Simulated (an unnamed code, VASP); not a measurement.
**AlCo in two plane-wave programs**

Aim: how closely do two programs agree when they are given the same cell, functional and k mesh? The cell is taken from a series of runs on this material, whose earlier steps may have relaxed, scaled, displaced or heated it; both programs get it as it stands.

Method: plane waves, with VASP 6.6.1 beside it; PBEsol, in the unnamed code.

### 1. Set-up

It takes space group P4/mmm (No. 123, tetragonal). Conventional cell: a = 2.804 Å, b = 2.804 Å, c = 2.879 Å, α = 90.00°, β = 90.00°, γ = 90.00°. Nearest to Al lie 8 Co at 2.45 Å. Co has 8 Al at 2.45 Å nearest. Farther neighbours are not listed.

### 2. The unnamed code: zone-centre phonons, PBEsol

The unnamed code runs on its PAW soft_1 files.

Second derivatives magnify differences that forces hide, and they need a tight electronic threshold.

File input.yaml:

```yaml
crystal:
  lattice:
    - [2.8040115045, 0.0, 0.0]
    - [0.0, 2.8040115045, 0.0]
    - [0.0, 0.0, 2.878653106]
  atoms:
    - { symbol: Al, position: [0.0, 0.0, 0.0] }
    - { symbol: Co, position: [0.5, 0.5, 0.5] }
kpoints:
  mp_grid: { grid: [16, 16, 16] }
hamiltonian:
  xc: pbesol
  pseudopotentials: { kind: paw, paw: { folder: soft_1 }, xc_functional: pbe }
scf:
  occupations: { method: methfessel_paxton, width: 0.2 }
output:
  eigenvalues: true
phonons:
  method: dfpt
```

Run with:

```console
$ dft run input.yaml --threads 4 --pin off --max-ram 10240MiB --backend cpu --events-out ev --progress --plain --runs-dir out
```

Numbers of over 12 decimals in the logs are rounded to 6 here.

Output:

```text
zone centre: on kpoints.mp_grid the ground state, and the responses unless they are solved on pairs of k-points, stand on 729 of the mesh's 4096 k-points, reduced under 8 symmetry operations, with k and −k counted as one. Each operation leaves every solved displacement unchanged or reverses it
Engine: dft, aarch64-unknown-linux-gnu
Pseudopotentials: kind: paw
Pseudopotential: Al, paw, valence charge 3, recommended cutoff 420 eV (normal), soft_1/Al.paw
Pseudopotential: Co, paw, valence charge 17, recommended cutoff 420 eV (normal), soft_1/Co.paw
Functional definition: PBEsol
  exchange = pbesol_x
  correlation = pbesol_c
Crystal: 2 atoms, lattice volume = 22.633 Å³
Basis set: ecut = 420 eV, 461 PW (Γ), exchange–correlation on 40×40×40 points (8 copies of the dense FFT grid, shifted against one another)
Bands: 14, of which v1, the nominal top of the filled ones, is band 10 counted from 1 (9 counted from 0)
Symmetry: 16 space group operations
k-points: 729 of 4096 (irreducible under 8 space group operations)
Non-local potential: Al, projectors of the file, l = 0: 2, l = 1: 2, l = 2: 1
Non-local potential: Co, projectors of the file, l = 0: 3, l = 1: 2, l = 2: 3, l = 3: 1
PAW form: soft (Blöchl's): semilocal exchange-correlation on the pseudo side does not see the compensation charge
PAW frozen core: Al, regenerated for the run's functional, and the local potential with it (the file was generated under x = pbe(κ = 0.804, μ = 0.219515), c = pbe(β = 0.066725))
PAW frozen core: Co, regenerated for the run's functional, and the local potential with it (the file was generated under x = pbe(κ = 0.804, μ = 0.219515), c = pbe(β = 0.066725))
PAW one-centre angular grid: Al, 110 points (default); XC on 64 Gauss nodes
PAW one-centre angular grid: Co, 590 points (default); XC on 64 Gauss nodes
Initial density: superposition of atomic densities (chi_scale 0.1, normalization cell, long waves kept (reshape's long-wave potential 0.00 eV rms))
Initial wavefunctions: pseudopotential atomic-orbital guess
Functional: x = pbesol(κ = 0.804, μ = 0.123457), c = pbesol(β = 0.046)
SCF iter   1: F=—  HF=-5618.991356 eV  |F-HF|=—  |Δ(HF+E_count)|=         —  Δρ=7.14e-2  dr2=9.93e-1  ethr=3.10e-3  ⟨swp⟩=4.0  Hψ=46357  notcnv=0
preconditioner: auto → none  [metal: Δε(μ)=0.003 eV  Ē_g=8.644 eV  σ=0.200 eV  W_gap=0.01  n_scr=6 (ndim 8)  ℏωp=27.0 eV  f_vac=0.000  D(μ)=0.89/eV (n_scr^D=6)  sad-step TF]
SCF iter   2: F=—  HF=-5618.978588 eV  |F-HF|=—  |Δ(HF+E_count)|=   1.28e-2  S|Δr|=    0.00e0  Δρ=7.71e-2  dr2=1.18e0  ethr=3.10e-3  ⟨swp⟩=1.0  Hψ=16038  notcnv=0
SCF iter   3: F=—  HF=-5618.779715 eV  |F-HF|=—  |Δ(HF+E_count)|=   1.99e-1  S|Δr|=    0.00e0  Δρ=1.33e-2  dr2=3.45e-2  ethr=3.10e-3  ⟨swp⟩=2.2  Hψ=14255  notcnv=0
SCF iter   4: F=—  HF=-5618.772733 eV  |F-HF|=—  |Δ(HF+E_count)|=   6.98e-3  S|Δr|=    0.00e0  Δρ=1.97e-3  dr2=5.31e-4  ethr=1.72e-4  ⟨swp⟩=1.1  Hψ=15658  notcnv=0  defer=16
SCF iter   5: F=—  HF=-5618.772652 eV  |F-HF|=—  |Δ(HF+E_count)|=   8.15e-5  S|Δr|=    0.00e0  Δρ=3.07e-4  dr2=9.29e-6  ethr=2.66e-6  ⟨swp⟩=2.2  Hψ=13921  notcnv=0  defer=16
SCF iter   6: F=—  HF=-5618.772651 eV  |F-HF|=—  |Δ(HF+E_count)|=   1.25e-6  S|Δr|=    0.00e0  Δρ=5.30e-5  dr2=2.77e-7  ethr=4.65e-8  ⟨swp⟩=2.4  Hψ=15669  notcnv=0  defer=16
SCF iter   7: F=—  HF=-5618.772642 eV  |F-HF|=—  |Δ(HF+E_count)|=   8.16e-6  S|Δr|=    0.00e0  Δρ=6.94e-6  dr2=7.93e-9  ethr=1.39e-9  ⟨swp⟩=2.6  Hψ=17195  notcnv=0  defer=16
SCF iter   8: F=—  HF=-5618.772642 eV  |F-HF|=—  |Δ(HF+E_count)|=   1.74e-9  S|Δr|=    0.00e0  Δρ=5.05e-7  dr2=2.40e-11  ethr=3.96e-11  ⟨swp⟩=1.1  Hψ=10453  notcnv=0  defer=16
SCF iter   9: F=-5618.772642 eV  HF=-5618.772642 eV  |F-HF|=1.82e-12  |Δ(HF+E_count)|=  6.37e-12  S|Δr|=    0.00e0  Δρ=1.15e-7  dr2=2.26e-12  ethr=1.00e-12  ⟨swp⟩=5.1  Hψ=40454  notcnv=0
SCF 1 converged in 9 iterations: F = -5618.772642 eV  dr2 = 2.26e-12
  greatest PAW one-centre occupation: 1.001 electrons in one spin orbital (limit 2), on the Co atom at site 1 (counted from 0), in its partial waves of l = 1
DFPT response loops at Γ: preconditioner auto → Kerker (q_TF=auto, 2.673 Å⁻¹) (partly filled bands, converged f_vac=0.000); β = 1.00, the filter's whole step (`scf.mixing.beta` (0.50) is not read by the response loops under this deck's `scf.mixing.preconditioner`; to damp them name `kerker` or `kerker_dos`, under which they read `scf.mixing.beta`, and type it under 1.00, their step now; both keys bind the ground state too); Broyden in place of MSR1
SCF converged after 9 iterations
Stability not checked: this state was not tested for a lower state beside it, because cold or Methfessel-Paxton smearing, or corrected tetrahedra, fill the levels in a way that the test cannot read (fill_not_monotonic; see scf.lower_state_search)
Free energy (F): -5618.772642 eV
Harris-Foulkes:  -5618.772642 eV  (|F-HF|=1.82e-12)
Internal energy: -5618.772949 eV  (E = F + TS)
E sigma→0 (E₀):  -5618.772719 eV
Entropy (-TS):   0.000306 eV (0.153 meV/atom)
Fermi energy:    14.714602 eV
Step filling:    the computed levels leave a gap of 0.0000 eV = 0.0 smearing widths at the electron count; against every level under it full and every level over it empty, smearing changes F+E_penalty+E_count by -0.281 meV and its σ→0 estimate by -0.357 meV
--- Per-component energies (eV) ---
  E_band       = -278.489729
  E_kinetic    = 322.921316
  E_local      = -3465.826065  (includes V_loc(G=0)·N_el)
  E_nonlocal   = 450.133146
  E_hartree    = 1565.930148
  E_xc         = -131.635680
  E_vxc        = -151.088458  (∫ρ·V_xc dr)
  E_paw        = -2000.558165  (= ΣΔE_a)
  E_vpaw       = -566.490027  (= ΣTr[D̂ρ^β])
  E_aug_tail   = -0.000028  (compensation charges beyond the density's cutoff)
  E_ewald      = -2359.945180
  E_core_change = 0.207559  (= ΣΔE_core)
  E_smearing   = 0.000306  (= −TS)
  E_closure    = 0.000000  (closes the sum)
  Σ components = -5618.772642   (vs F -5618.772642, Δ=0.00e0)
--- Band table (eV; the first three rows and the last of 729) ---
  k-point 0: bands = [... 6 lower, 11.6519, 13.8628, 13.8628, 13.9593, 20.1439, 21.1076, 21.1076, 23.4280]
  k-point 1: bands = [... 6 lower, 11.6716, 13.8255, 13.8255, 13.9632, 19.4875, 21.2083, 21.2083, 23.6145]
  k-point 2: bands = [... 6 lower, 11.7282, 13.7226, 13.7226, 13.9740, 18.2520, 21.5018, 21.5018, 23.5697]
  k-point 728: bands = [... 6 lower, 10.6890, 14.4712, 14.5650, 17.0041, 17.0981, 17.0981, 19.0701, 20.1279]
--- Phonons (Γ-DFPT): 4 representative perturbations + reference, on 729 of 4096 k-points (Σ response iterations 12) ---
  k mesh reduced under 8 symmetry operations, with k and −k counted as one. Each operation leaves every solved displacement unchanged or reverses it
  ASR residual: 2.889e-5 → 0.000e0 eV/Å²; symmetrization residual: 1.962e-6 eV/Å²
  ASR residual per site (eV/Å²): 2.83e-5 2.89e-5
  Γ frequencies (cm⁻¹): 0.00 0.00 0.00 334.74 334.74 336.57
  non-analytic LO–TO correction: not included (Born effective charges unavailable; polar crystals: no LO–TO splitting at Γ)
```

It took 23 s on 4 threads of Arm Neoverse V1, shared host; peak memory 0.94 GiB.

The column dr2 measures how far the density is from self-consistency, as an energy; F and HF (Harris–Foulkes) agree once it is small.

[end of part 1 of 2]

[Lines on the potential files, build, host, timing and source positions are cut from VASP's logs without a mark.]

[Logs are printed without paths, hosts, clocks, repeated set-up lines and the standing remarks that a program may print on its own settings, such as how far it seeks lower states.]

[Hosts, paths, dates, database ids (printed as entryN), source tags and the programs' standing remarks are cut or masked in the printed files.]

[VASP runs that did not converge can be left out without a line of their own.]
